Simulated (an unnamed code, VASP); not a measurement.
## Cross-check of GaCo between VASP and the unnamed code

Aim: how closely do two programs agree when they are given the same cell, functional and k mesh? The cell is taken from a series of runs on this material, whose earlier steps may have relaxed, scaled, displaced or heated it; both programs get it as it stands.

Program: the unnamed code. Level of theory: plane waves, with VASP 6.6.1 beside it; PBEsol. Results are calculated unless marked as measured.

## (1) The starting structure

It takes space group Pm-3m (No. 221, cubic). The conventional cell has a = 2.840 Å, b = 2.840 Å, c = 2.840 Å, α = 90.00°, β = 90.00°, γ = 90.00°. Nearest to Ga lie 8 Co at 2.46 Å. Co has 8 Ga at 2.46 Å nearest. Farther neighbours are not listed.

Structure file:

```cif
data_structure
_symmetry_space_group_name_H-M 'P 1'
_symmetry_Int_Tables_number 1
_cell_length_a 2.8398
_cell_length_b 2.8398
_cell_length_c 2.8398
_cell_angle_alpha 90.000
_cell_angle_beta 90.000
_cell_angle_gamma 90.000
_cell_volume 22.90
loop_
_atom_site_label
_atom_site_type_symbol
_atom_site_fract_x
_atom_site_fract_y
_atom_site_fract_z
_atom_site_occupancy
Ga1 Ga 0.50000 0.50000 0.50000 1
Co2 Co 0.00000 0.00000 0.00000 1
```

## (2) the unnamed code: zone-centre phonons, PBEsol

The unnamed code runs on its PAW soft_1 files.

Second derivatives magnify differences that forces hide, and they need a tight electronic threshold.

The input, input.yaml:

```yaml
crystal:
  lattice:
    - [2.8398194804, 0.0, 0.0]
    - [0.0, 2.8398194804, 0.0]
    - [0.0, 0.0, 2.8398194804]
  atoms:
    - { symbol: Ga, position: [0.5, 0.5, 0.5] }
    - { symbol: Co, position: [0.0, 0.0, 0.0] }
kpoints:
  mp_grid: { grid: [16, 16, 16] }
hamiltonian:
  xc: pbesol
  pseudopotentials: { kind: paw, paw: { folder: soft_1 }, xc_functional: pbe }
scf:
  occupations: { method: methfessel_paxton, width: 0.2 }
output:
  eigenvalues: true
phonons:
  method: dfpt
  qmesh: [4, 4, 4]
  temperatures: { t_max: 1000, t_step: 50 }
  qpath:
    path:
      - [[0.0, 0.0, 0.0], [0.0, 0.5, 0.0], [0.5, 0.5, 0.0], [0.0, 0.0, 0.0], [0.5, 0.5, 0.5], [0.0, 0.5, 0.0]]
      - [[0.5, 0.5, 0.5], [0.5, 0.5, 0.0]]
    npoints: 10
```

On the command line:

```sh
dft run input.yaml --threads 4 --pin off --max-ram 10240MiB --backend cpu --events-out ev --progress --plain --runs-dir out
```

Numbers of over 12 decimals in the logs are rounded to 6 here.

What it wrote:

```text
Engine: dft, aarch64-unknown-linux-gnu
Pseudopotentials: kind: paw
Pseudopotential: Ga, paw, valence charge 13, recommended cutoff 420 eV (normal), soft_1/Ga.paw
Pseudopotential: Co, paw, valence charge 17, recommended cutoff 420 eV (normal), soft_1/Co.paw
Functional definition: PBEsol
  exchange = pbesol_x
  correlation = pbesol_c
Crystal: 2 atoms, lattice volume = 22.902 Å³
Basis set: ecut = 420 eV, 461 PW (Γ), exchange–correlation on 40×40×40 points (8 copies of the dense FFT grid, shifted against one another)
Bands: 19, of which v1, the nominal top of the filled ones, is band 15 counted from 1 (14 counted from 0)
Symmetry: 48 space group operations
k-points: 165 of 4096
Non-local potential: Ga, projectors of the file, l = 0: 2, l = 1: 2, l = 2: 3, l = 3: 1
Non-local potential: Co, projectors of the file, l = 0: 3, l = 1: 2, l = 2: 3, l = 3: 1
PAW form: soft (Blöchl's): semilocal exchange-correlation on the pseudo side does not see the compensation charge
PAW frozen core: Ga, regenerated for the run's functional, and the local potential with it (the file was generated under x = pbe(κ = 0.804, μ = 0.219515), c = pbe(β = 0.066725))
PAW frozen core: Co, regenerated for the run's functional, and the local potential with it (the file was generated under x = pbe(κ = 0.804, μ = 0.219515), c = pbe(β = 0.066725))
PAW one-centre angular grid: Ga, 590 points (default); XC on 64 Gauss nodes
PAW one-centre angular grid: Co, 590 points (default); XC on 64 Gauss nodes
Initial density: superposition of atomic densities (chi_scale 0.1, normalization cell, long waves kept (reshape's long-wave potential 0.00 eV rms))
Initial wavefunctions: pseudopotential atomic-orbital guess
Functional: x = pbesol(κ = 0.804, μ = 0.123457), c = pbesol(β = 0.046)
SCF iter   1: F=—  HF=-8837.294099 eV  |F-HF|=—  |Δ(HF+E_count)|=         —  Δρ=1.25e-1  dr2=3.19e0  ethr=3.10e-3  ⟨swp⟩=4.8  Hψ=12730  notcnv=0
preconditioner: auto → none  [metal: Δε(μ)=0.006 eV  Ē_g=13.206 eV  σ=0.200 eV  W_gap=0.03  n_scr=6 (ndim 8)  ℏωp=36.4 eV  f_vac=0.000  D(μ)=1.42/eV (n_scr^D=18)  sad-step TF]
SCF iter   2: F=—  HF=-8837.170740 eV  |F-HF|=—  |Δ(HF+E_count)|=   1.23e-1  S|Δr|=    0.00e0  Δρ=1.07e-1  dr2=2.25e0  ethr=3.10e-3  ⟨swp⟩=2.6  Hψ=5905  notcnv=0  defer=10
SCF iter   3: F=—  HF=-8837.055068 eV  |F-HF|=—  |Δ(HF+E_count)|=   1.16e-1  S|Δr|=    0.00e0  Δρ=3.91e-2  dr2=2.59e-1  ethr=3.10e-3  ⟨swp⟩=2.0  Hψ=5597  notcnv=0  defer=10
SCF iter   4: F=—  HF=-8836.865419 eV  |F-HF|=—  |Δ(HF+E_count)|=   1.90e-1  S|Δr|=    0.00e0  Δρ=5.17e-3  dr2=2.95e-3  ethr=8.62e-4  ⟨swp⟩=2.0  Hψ=6822  notcnv=0  defer=9
SCF iter   5: F=—  HF=-8836.866421 eV  |F-HF|=—  |Δ(HF+E_count)|=   1.00e-3  S|Δr|=    0.00e0  Δρ=1.50e-3  dr2=1.88e-4  ethr=9.85e-6  ⟨swp⟩=2.0  Hψ=5606  notcnv=0  defer=9
SCF iter   6: F=—  HF=-8836.866443 eV  |F-HF|=—  |Δ(HF+E_count)|=   2.15e-5  S|Δr|=    0.00e0  Δρ=7.02e-4  dr2=6.74e-5  ethr=6.27e-7  ⟨swp⟩=2.0  Hψ=4953  notcnv=0  defer=9
SCF iter   7: F=—  HF=-8836.866422 eV  |F-HF|=—  |Δ(HF+E_count)|=   2.04e-5  S|Δr|=    0.00e0  Δρ=6.90e-5  dr2=3.94e-7  ethr=2.25e-7  ⟨swp⟩=2.7  Hψ=5123  notcnv=0  defer=9
SCF iter   8: F=—  HF=-8836.866421 eV  |F-HF|=—  |Δ(HF+E_count)|=   1.15e-6  S|Δr|=    0.00e0  Δρ=2.68e-6  dr2=7.96e-10  ethr=1.31e-9  ⟨swp⟩=2.0  Hψ=4947  notcnv=0  defer=9
SCF iter   9: F=—  HF=-8836.866421 eV  |F-HF|=—  |Δ(HF+E_count)|=  4.47e-10  S|Δr|=    0.00e0  Δρ=2.05e-7  dr2=1.85e-12  ethr=1.00e-12  ⟨swp⟩=5.0  Hψ=17818  notcnv=0
SCF iter  10: F=-8836.866421 eV  HF=-8836.866421 eV  |F-HF|=0.00e0  |Δ(HF+E_count)|=  3.64e-12  S|Δr|=    0.00e0  Δρ=2.03e-8  dr2=1.09e-13  ethr=1.00e-12  ⟨swp⟩=5.0  Hψ=12887  notcnv=0
SCF 1 converged in 10 iterations: F = -8836.866421 eV  dr2 = 1.09e-13
  greatest PAW one-centre occupation: 1.001 electrons in one spin orbital (limit 2), on the Co atom at site 1 (counted from 0), in its partial waves of l = 1
Initial density: read from a saved state, or passed on in memory by an earlier SCF of this step, an earlier step, the calling program or the single point that the run made first
iter 1 solved again at ethr=8.95e-9 eV; its pass at ethr=3.10e-3 eV (dr2=2.69e-6 eV) is discarded
SCF iter   1: F=—  HF=-8836.866421 eV  |F-HF|=—  |Δ(HF+E_count)|=         —  Δρ=4.59e-7  dr2=4.51e-11  ethr=8.95e-9  ⟨swp⟩=3.2  Hψ=22701  notcnv=0
eigensolver tolerance schedule: the retry pair's looser diagonalisation over-reported the residual by 59563.87 of it (diagonalisation noise at 0.21 of the residual, at the tolerance the schedule requests for it); recorded, not acted on — ethr = c·dr2/N_el stays at c = 1.0e-1
preconditioner: auto → none  [metal: Δε(μ)=0.004 eV  Ē_g=13.975 eV  σ=0.200 eV  W_gap=0.02  n_scr=6 (ndim 8)  ℏωp=36.4 eV  f_vac=0.000  D(μ)=1.34/eV (n_scr^D=18)]
SCF iter   2: F=—  HF=-8836.866421 eV  |F-HF|=—  |Δ(HF+E_count)|=   1.90e-9  S|Δr|=    0.00e0  Δρ=2.66e-7  dr2=1.40e-11  ethr=1.00e-12  ⟨swp⟩=2.9  Hψ=6780  notcnv=0
SCF iter   3: F=-8836.866421 eV  HF=-8836.866421 eV  |F-HF|=3.64e-12  |Δ(HF+E_count)|=  1.82e-12  S|Δr|=    0.00e0  Δρ=1.48e-7  dr2=4.48e-12  ethr=1.00e-12  ⟨swp⟩=3.6  Hψ=8303  notcnv=0
SCF 2 converged in 3 iterations: F = -8836.866421 eV  dr2 = 4.48e-12
[...]
NSCF: frozen V_eff on 1458 k-points
DFPT response loops at q = (0, 0, -0.5) (fractional): mixed as the last ones told, above
NSCF: frozen V_eff on 4608 k-points
DFPT response loops at q = (0, 0.25, 0.25) (fractional): mixed as the last ones told, above
NSCF: frozen V_eff on 2592 k-points
DFPT response loops at q = (0, 0.25, -0.5) (fractional): mixed as the last ones told, above
NSCF: frozen V_eff on 1458 k-points
DFPT response loops at q = (0, -0.5, -0.5) (fractional): mixed as the last ones told, above
NSCF: frozen V_eff on 4352 k-points
DFPT response loops at q = (0.25, 0.25, 0.25) (fractional): mixed as the last ones told, above
NSCF: frozen V_eff on 4608 k-points
DFPT response loops at q = (0.25, 0.25, -0.5) (fractional): mixed as the last ones told, above
NSCF: frozen V_eff on 2592 k-points
DFPT response loops at q = (0.25, -0.5, -0.5) (fractional): mixed as the last ones told, above
NSCF: frozen V_eff on 810 k-points
DFPT response loops at q = (-0.5, -0.5, -0.5) (fractional): mixed as the last ones told, above
SCF converged after 10 iterations
Stability not checked: this state was not tested for a lower state beside it, because cold or Methfessel-Paxton smearing, or corrected tetrahedra, fill the levels in a way that the test cannot read (fill_not_monotonic; see scf.lower_state_search)
Free energy (F): -8836.866421 eV
Harris-Foulkes:  -8836.866421 eV  (|F-HF|=0.00e0)
Internal energy: -8836.865947 eV  (E = F + TS)
E sigma→0 (E₀):  -8836.866303 eV
Entropy (-TS):   -0.000474 eV (-0.237 meV/atom)
Fermi energy:    17.567251 eV
Step filling:    the computed levels leave a gap of 0.0167 eV = 0.1 smearing widths at the electron count; against every level under it full and every level over it empty, smearing changes F+E_penalty+E_count by +0.172 meV and its σ→0 estimate by +0.291 meV
--- Per-component energies (eV) ---
  E_band       = -197.591685
  E_kinetic    = 411.579513
  E_local      = -3696.524741  (includes V_loc(G=0)·N_el)
  E_nonlocal   = 351.073317
  E_hartree    = 1944.632006
  E_xc         = -156.581347
  E_vxc        = -177.284115  (∫ρ·V_xc dr)
  E_paw        = -3498.850474  (= ΣΔE_a)
  E_vpaw       = -975.699450  (= ΣTr[D̂ρ^β])
  E_aug_tail   = -0.000203  (compensation charges beyond the density's cutoff)
  E_ewald      = -4193.245417
  E_core_change = 1.051399  (= ΣΔE_core)
  E_smearing   = -0.000474  (= −TS)
  E_closure    = -0.000000  (closes the sum)
  Σ components = -8836.866421   (vs F -8836.866421, Δ=0.00e0)
--- Band table (eV; the first three rows and the last of 165) ---
  k-point 0: bands = [... 11 lower, 14.8329, 16.8009, 16.8009, 16.8009, 22.8522, 22.8522, 22.8522, 28.8148]
  k-point 1: bands = [... 11 lower, 14.8410, 16.7458, 16.7458, 16.8009, 22.2594, 22.9910, 22.9910, 28.8256]
  k-point 2: bands = [... 11 lower, 14.8644, 16.5978, 16.5978, 16.8011, 20.9966, 23.3904, 23.3904, 28.8583]
  k-point 164: bands = [... 11 lower, 13.2263, 17.3357, 17.3357, 18.4397, 21.4442, 21.4442, 21.4442, 22.5405]
--- Phonons (Γ-DFPT): 2 representative perturbations + reference (Σ response iterations 6) ---
  ASR residual: 1.744e-5 → 0.000e0 eV/Å²; symmetrization residual: 5.249e-6 eV/Å²
  ASR residual per site (eV/Å²): 1.74e-5 1.06e-5
  Γ frequencies (cm⁻¹): 0.00 0.00 0.00 243.29 243.29 243.29
--- Phonons (arbitrary-q DFPT): 10 irreducible q on the 4×4×4 mesh ---
  q = [0.0000, 0.0000, 0.0000] (star 1, of the zone-centre solve; hermiticity 1.51e-6, symmetrization 3.76e-12): -0.00 -0.00 -0.00 243.29 243.29 243.29
  q = [0.0000, 0.0000, 0.2500] (star 6, 4 solved perturbations in 4032 linear systems a pass and spin channel, the states on 1296 of 4096 k-point pairs; hermiticity 2.86e-7, symmetrization 7.01e-13): 99.17 99.17 151.51 222.91 222.91 260.75
  q = [0.0000, 0.0000, -0.5000] (star 3, 4 solved perturbations in 2268 linear systems a pass and spin channel, the states on 729 of 4096 k-point pairs; hermiticity 3.86e-8, symmetrization 1.93e-8): 170.35 170.35 172.97 172.97 243.68 245.70
  q = [0.0000, 0.2500, 0.2500] (star 12, 4 solved perturbations in 7056 linear systems a pass and spin channel, the states on 2304 of 4096 k-point pairs; hermiticity 2.69e-7, symmetrization 2.44e-13): 96.99 128.65 206.45 210.02 214.15 265.75
  q = [0.0000, 0.2500, -0.5000] (star 12, 6 solved perturbations on 1296 of 4096 k-point pairs; hermiticity 4.48e-7, symmetrization 4.35e-9): 143.82 150.85 169.01 182.44 263.26 269.47
  q = [0.0000, -0.5000, -0.5000] (star 3, 4 solved perturbations in 2268 linear systems a pass and spin channel, the states on 729 of 4096 k-point pairs; hermiticity 4.14e-7, symmetrization 5.54e-12): 126.22 126.22 164.84 196.75 290.41 290.41
  q = [0.2500, 0.2500, 0.2500] (star 8, 2 solved perturbations on 2176 of 4096 k-point pairs; hermiticity 5.18e-7, symmetrization 4.99e-13): 131.20 131.20 183.60 237.87 244.59 244.59
  q = [0.2500, 0.2500, -0.5000] (star 12, 4 solved perturbations in 7056 linear systems a pass and spin channel, the states on 2304 of 4096 k-point pairs; hermiticity 1.19e-7, symmetrization 4.94e-8): 145.34 154.01 179.30 198.87 262.51 263.87
  q = [0.2500, -0.5000, -0.5000] (star 6, 4 solved perturbations in 4032 linear systems a pass and spin channel, the states on 1296 of 4096 k-point pairs; hermiticity 2.93e-7, symmetrization 1.14e-8): 155.09 155.09 186.19 196.60 266.76 266.76
  q = [-0.5000, -0.5000, -0.5000] (star 1, 2 solved perturbations on 405 of 4096 k-point pairs; hermiticity 4.33e-10, symmetrization 2.16e-10): 200.01 200.01 200.01 220.98 220.98 220.98
  sum rule: each row above includes the acoustic sum rule's correction from the zone centre's row sums; it moved no ω² by more than (0.26 cm⁻¹)²
  mesh force constants: q→R imaginary residual 3.00e-18; ASR residual 1.744e-5 → 0.000e0 eV/Å²; symmetrization residual 1.243e-14 eV/Å²
  interpolated dispersion: 62 rows × 6 modes
  density of states and harmonic sums: on the 24×24×24 q-mesh, interpolated from the force constants of a 4×4×4 supercell (no non-analytic term)
  largest difference from the sums on the solved wave vectors: F 1.16e-2 eV, S 1.57e-5 and C_V 4.02e-6 eV/K
  zero-point energy: 0.072010 eV/cell   skipped modes (ω ≤ 0): 3   left out of the sums: 3.62e-5 of the cell's modes: C_V's classical limit lies that fraction below 3 k_B per atom; for a crystal, a wire or a layer, F and S can be off by more, and a phonons.interpolated_qmesh denser along its periods is the remedy for the sampling
```

It took 8.3 min on 4 threads of Arm Neoverse V1, shared host; peak memory 3 GiB.

(Continued in part 2 of 2.)

[Lines on the potential files, build, host, timing and source positions are cut from VASP's logs without a mark.]

[Logs are printed without paths, hosts, clocks, repeated set-up lines and the standing remarks that a program may print on its own settings, such as how far it seeks lower states.]

[Hosts, paths, dates, database ids (printed as entryN), source tags and the programs' standing remarks are cut or masked in the printed files.]

[VASP runs that did not converge can be left out without a line of their own.]
